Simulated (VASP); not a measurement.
# HfRh3 (Pm-3m) in VASP: single point with PBEsol

Aim: the single point of HfRh3 with PBEsol.

All numbers are computed with VASP 6.6.1; they aren't measurements. Logs are shortened: lines on timing, memory, paths and dates and some standing lists are left out, and cuts for length are marked.

## (1) The cell of the first run

Symmetry: Pm-3m, No. 221, cubic system. The conventional cell has a = 4.011 Å, b = 4.011 Å, c = 4.011 Å, α = 90.00°, β = 90.00°, γ = 90.00°. Within 3.7 Å of Hf (site symmetry m-3m) lie 12 Rh at 2.84 Å. Rh (site symmetry 4/mmm) has 4 Hf at 2.84 Å and 8 Rh at 2.84 Å within 3.7 Å.

## (2) Single point, PBEsol (Ti replaced by Hf, lengths x 1.015, strained)

Input file INCAR:

```
ALGO = Normal
EDIFF = 1E-6
ENCUT = 500
GGA = PS
GGA_COMPAT = F
ISIF = 2
ISMEAR = 0
LASPH = T
LCHARG = T
LELF = T
LREAL = F
LVHAR = T
LWAVE = F
NBANDS = 36
NELM = 120
PREC = Accurate
SIGMA = 0.1
```

Input file KPOINTS:

```
k-points
0
Gamma
  10 10 10
```

Input file POSCAR:

```
HfRh3
1.0
    4.0105478693      0.0000000000      0.0000000000
    0.0000000000      4.0105478693      0.0000000000
    0.0000000000      0.0000000000      4.0105478693
Hf Rh
1 3
Direct
    0.0000000000      0.0000000000      0.0000000000
    0.0000000000      0.5000000000      0.5000000000
    0.5000000000      0.0000000000      0.5000000000
    0.5000000000      0.5000000000      0.0000000000
```

Potentials or basis: VASP PAW PBE potentials, release 64 (Hf_pv, Rh_pv).

Started as:

```console
$ cat potpaw_PBE.64/Hf_pv/POTCAR potpaw_PBE.64/Rh_pv/POTCAR > POTCAR
$ mpirun -np 1 vasp_std > vasp.out
```

OUTCAR:

```text
EDIFF = 1E-6
   ENCUT = 500
   GGA = PS
   ISIF = 2
   ISMEAR = 0
   LASPH = T
   LREAL = F
   NELM = 120
   PREC = Accurate

 ion  position               nearest neighbor table
   1  0.000  0.000  0.000-   2 2.84   3 2.84   4 2.84   2 2.84   3 2.84   2 2.84   4 2.84   2 2.84
                             3 2.84   4 2.84   3 2.84   4 2.84
   2  0.000  0.500  0.500-   1 2.84   3 2.84   4 2.84   1 2.84   4 2.84   1 2.84   3 2.84   1 2.84
                             3 2.84   4 2.84   4 2.84   3 2.84
   3  0.500  0.000  0.500-   1 2.84   2 2.84   4 2.84   1 2.84   4 2.84   2 2.84   4 2.84   4 2.84
                             1 2.84   2 2.84   1 2.84   2 2.84
   4  0.500  0.500  0.000-   1 2.84   2 2.84   3 2.84   2 2.84   3 2.84   1 2.84   3 2.84   3 2.84
                             1 2.84   2 2.84   2 2.84   1 2.84

  LATTYP: Found a simple cubic cell.
 ALAT       =     4.0105478693

  Lattice vectors:

 A1 = (   4.0105478693,   0.0000000000,   0.0000000000)
 A2 = (   0.0000000000,   4.0105478693,   0.0000000000)
 A3 = (   0.0000000000,   0.0000000000,   4.0105478693)

Analysis of symmetry for initial positions (statically):
=====================================================================
 Subroutine PRICEL returns:
 Original cell was already a primitive cell.

 Routine SETGRP: Setting up the symmetry group for a
 simple cubic supercell.

 Subroutine GETGRP returns: Found 48 space group operations
 (whereof 48 operations were pure point group operations)
 out of a pool of 48 trial point group operations.

The static configuration has the point symmetry O_h .

Analysis of symmetry for dynamics (positions and initial velocities):
=====================================================================
 Subroutine PRICEL returns:
 Original cell was already a primitive cell.

 Routine SETGRP: Setting up the symmetry group for a
 simple cubic supercell.

 Subroutine GETGRP returns: Found 48 space group operations
 (whereof 48 operations were pure point group operations)
 out of a pool of 48 trial point group operations.

The dynamic configuration has the point symmetry O_h .

 Subroutine INISYM returns: Found 48 space group operations
 (whereof 48 operations are pure point group operations),
 and found     1 'primitive' translations

----------------------------------------------------------------------------------------

                                     Primitive cell

  volume of cell :      64.5076

  direct lattice vectors                    reciprocal lattice vectors
     4.010547869  0.000000000  0.000000000     0.249342492  0.000000000  0.000000000
     0.000000000  4.010547869  0.000000000     0.000000000  0.249342492  0.000000000
     0.000000000  0.000000000  4.010547869     0.000000000  0.000000000  0.249342492

  length of vectors
     4.010547869  4.010547869  4.010547869     0.249342492  0.249342492  0.249342492

  position of ions in fractional coordinates (direct lattice)
     0.000000000  0.000000000  0.000000000
     0.000000000  0.500000000  0.500000000
     0.500000000  0.000000000  0.500000000
     0.500000000  0.500000000  0.000000000

  ion indices of the primitive-cell ions
   primitive index   ion index
                 1           1
                 2           2
                 3           3
                 4           4

----------------------------------------------------------------------------------------

 KPOINTS: k-points

Automatic generation of k-mesh.
 Grid dimensions read from file:
 generate k-points for:   10   10   10

 Generating k-lattice:

  Cartesian coordinates                     Fractional coordinates (reciprocal lattice)
     0.024934249  0.000000000  0.000000000     0.100000000  0.000000000  0.000000000
     0.000000000  0.024934249  0.000000000     0.000000000  0.100000000  0.000000000
     0.000000000  0.000000000  0.024934249     0.000000000  0.000000000  0.100000000

  Length of vectors
     0.024934249  0.024934249  0.024934249

  Shift w.r.t. Gamma in fractional coordinates (k-lattice)
     0.000000000  0.000000000  0.000000000

 Subroutine IBZKPT returns following result:
 ===========================================

 Found     56 irreducible k-points:

 Following reciprocal coordinates:
            Coordinates               Weight
  0.000000  0.000000  0.000000      1.000000
  0.100000  0.000000  0.000000      6.000000
  0.200000  0.000000  0.000000      6.000000
  0.300000  0.000000  0.000000      6.000000
  0.400000  0.000000  0.000000      6.000000
  0.500000  0.000000  0.000000      3.000000
[... 16 lines left out ...]
  0.200000  0.100000  0.100000     24.000000
  0.300000  0.100000  0.100000     24.000000
 [... further k-points ...]
   k-points           NKPTS =     56   k-points in BZ     NKDIM =     56   number of bands    NBANDS=     36
   number of dos      NEDOS =    301   number of ions     NIONS =      4
   total plane-waves  NPLWV =  27000
   dimension x,y,z NGX =    30 NGY =   30 NGZ =   30
   dimension x,y,z NGXF=    60 NGYF=   60 NGZF=   60
   ions per type =               1   3
   NGX,Y,Z   is equivalent  to a cutoff of  12.44, 12.44, 12.44 a.u.
   NGXF,Y,Z  is equivalent  to a cutoff of  24.87, 24.87, 24.87 a.u.
 SYSTEM =  unknown system
   PREC   = accura    normal or accurate (medium, high low for compatibility)
   ISTART =      0    job   : 0-new  1-cont  2-samecut
   ICHARG =      2    charge: 1-file 2-atom 10-const
   ISPIN  =      1    spin polarized calculation?
   LNONCOLLINEAR =      F non collinear calculations
   LSORBIT =      F    spin-orbit coupling
   LASPH  =      T    aspherical Exc in radial PAW
   ENCUT  =  500.0 eV  36.75 Ry    6.06 a.u.   7.31  7.31  7.31*2*pi/ulx,y,z
   NELM   =    120;   NELMIN=  2; NELMDL= -5     # of ELM steps
   EDIFF  = 0.1E-05   stopping-criterion for ELM
   LREAL  =      F    real-space projection
   EDIFFG = 0.1E-04   stopping-criterion for IOM
   NSW    =      0    number of steps for IOM
   IBRION =     -1    ionic relax: 0-MD 1-quasi-New 2-CG
   NFREE  =      0    steps in history (QN), initial steepest desc. (CG)
   ISIF   =      2    stress and relaxation
   ISYM   =      2    0-nonsym 1-usesym 2-fastsym
   POTIM  = 0.5000    time-step for ionic-motion
   TEBEG  =    0.0;   TEEND  =   0.0 temperature during run
   PSTRESS=    0.0 pullay stress
   NELECT =      55.0000    total number of electrons
   NUPDOWN=      -1.0000    fix difference up-down
   EMIN   =  10.00;   EMAX   =-10.00  energy-range for DOS
   EFERMI =   0.00;   METHOD = LEGACY
   ISMEAR =     0;   SIGMA  =   0.10  broadening in eV -4-tet -1-fermi 0-gaus
   EFERMI_NEDOS =   21; number of points for ismear=-14 and -15
   IALGO  =     38    algorithm
   IMIX   =      4    mixing-type and parameters
     AMIX     =   0.40;   BMIX     =  1.00
     AMIX_MAG =   1.60;   BMIX_MAG =  1.00
  volume/ion in A,a.u.               =      16.13       108.83
  Fermi-wavevector in a.u.,A,eV,Ry     =   1.552358  2.933532 32.787549  2.409817
  Thomas-Fermi vector in A             =   2.656745
   LORBIT       =      0    0 simple, 1 ext, 2 COOP (PROOUT), +10 PAW based schemes
   GGA     = PS    functional components
   LHFCALC =     F    Hartree Fock is set to
   AEXX    =    0.0000 exact exchange contribution
   IVDW    =     0    specifies the selected vdW correction
   LEPSILON=     F    determine dielectric tensor
   LRPA    =     F    only Hartree local field effects (RPA)
 non-spin polarized calculation
 Gauss-broadening in eV      SIGMA  =   0.10
  energy-cutoff  :      500.00
  volume of cell :       64.51
 maximum number of plane-waves:      1657
 NGX is ok and might be reduce to    30
   NGX = 15   NGY = 15   NGZ = 15

 number of electron      54.9999987 magnetization

 Free energy of the ion-electron system (eV)
  ---------------------------------------------------
  ext. energy  EPLUGINS =         0.00000000
  ---------------------------------------------------
  free energy    TOTEN  =       -37.60060871 eV

  energy without entropy =      -37.58264682  energy(sigma->0) =      -37.59162776

 E-fermi :   8.4975     XC(G=0): -13.1598

 val. band max:        8.4809647652   @ k =   0.5000   0.5000   0.2000
 cond. band min:       8.5179791675   @ k =   0.5000   0.4000   0.3000
 fundamental gap:      0.0370144023
 Fermi energy:         8.4975464975

 k-point     1 :       0.0000    0.0000    0.0000
  band No.  band energies     occupation
      1     -37.5466      2.00000
      2     -37.5466      2.00000
      3     -37.5466      2.00000
      4     -37.3853      2.00000
      5     -37.3853      2.00000
      6     -37.3853      2.00000
[... 28 lines left out ...]
     35      14.0835      0.00000
     36      14.0835      0.00000

 k-point     2 :       0.1000    0.0000    0.0000
  band No.  band energies     occupation
      1     -37.5425      2.00000
      2     -37.5425      2.00000
      3     -37.5400      2.00000
      4     -37.3865      2.00000
      5     -37.3865      2.00000
      6     -37.3857      2.00000
[... 28 lines left out ...]
     35      14.3146      0.00000
     36      14.3146      0.00000

 k-point     3 :       0.2000    0.0000    0.0000
  band No.  band energies     occupation
      1     -37.5309      2.00000
      2     -37.5309      2.00000
      3     -37.5208      2.00000
      4     -37.3902      2.00000
      5     -37.3902      2.00000
      6     -37.3867      2.00000
[... 28 lines left out ...]
     35      15.0343      0.00000
     36      15.0343      0.00000
[... 742 lines left out ...]
 k-point    23 :       0.2000    0.1000    0.1000
  band No.  band energies     occupation
      1     -37.5436      2.00000
      2     -37.5143      2.00000
      3     -37.5020      2.00000
      4     -37.4042      2.00000
      5     -37.3955      2.00000
      6     -37.3701      2.00000
[... 28 lines left out ...]
     35      15.0360      0.00000
     36      15.3346      0.00000

 k-point    24 :       0.3000    0.1000    0.1000
  band No.  band energies     occupation
      1     -37.5305      2.00000
      2     -37.4984      2.00000
      3     -37.4772      2.00000
      4     -37.4170      2.00000
      5     -37.3981      2.00000
      6     -37.3652      2.00000
[... 28 lines left out ...]
     35      15.9734      0.00000
     36      16.0356      0.00000

 [... further k-points ...]
[... 5 lines left out ...]
  --------------------------------------------------------------------------------------
  -------------------------------------------------------------------------------------
  Total       -7.3779553     -7.3779553     -7.3779553      0.0000000     -0.0000000      0.0000000
  in kB     -183.2464165   -183.2464165   -183.2464165      0.0000000     -0.0000000      0.0000000
  external PRESSURE =    -183.2464165 kB  Pullay stress =       0.0000000 kB

 VOLUME and BASIS-vectors are now :
 -----------------------------------------------------------------------------
  energy-cutoff  :      500.00
  volume of cell :       64.51
      direct lattice vectors                 reciprocal lattice vectors
     4.010547869  0.000000000  0.000000000     0.249342492  0.000000000  0.000000000
     0.000000000  4.010547869  0.000000000     0.000000000  0.249342492  0.000000000
     0.000000000  0.000000000  4.010547869     0.000000000  0.000000000  0.249342492

 POSITION                                       TOTAL-FORCE (eV/Angst)
 -----------------------------------------------------------------------------------
      0.00000      0.00000      0.00000         0.000000      0.000000      0.000000
      0.00000      2.00527      2.00527         0.000000      0.000000      0.000000
      2.00527      0.00000      2.00527         0.000000      0.000000      0.000000
      2.00527      2.00527      0.00000         0.000000      0.000000      0.000000
 -----------------------------------------------------------------------------------
    total drift:                                0.000000      0.000000     -0.000000

  FREE ENERGIE OF THE ION-ELECTRON SYSTEM (eV)
  ---------------------------------------------------
  free  energy   TOTEN  =       -37.6006087053 eV

  energy  without entropy=      -37.5826468187  energy(sigma->0) =      -37.59162776
```

Wall time 78 s (1 thread of Intel Xeon (Emerald Rapids), shared host); peak memory 0.24 GiB.

What came out:

- Free energy: -37.6006 eV
- Pressure: -18.3 GPa
- Band gap on the k mesh: zero (an odd number of electrons rules out a gap without spin polarisation)

Caveat: the cell differs from its parent crystal (Ti replaced by Hf, lengths x 1.015, strained); the cell stands under tension; the PAW data sets were made with another functional, which shifts forces and pressure a little; spin-orbit coupling is left out, which moves the levels of the heavy elements.

The gap in the log of VASP goes by the Fermi energy; the results here count the filled bands.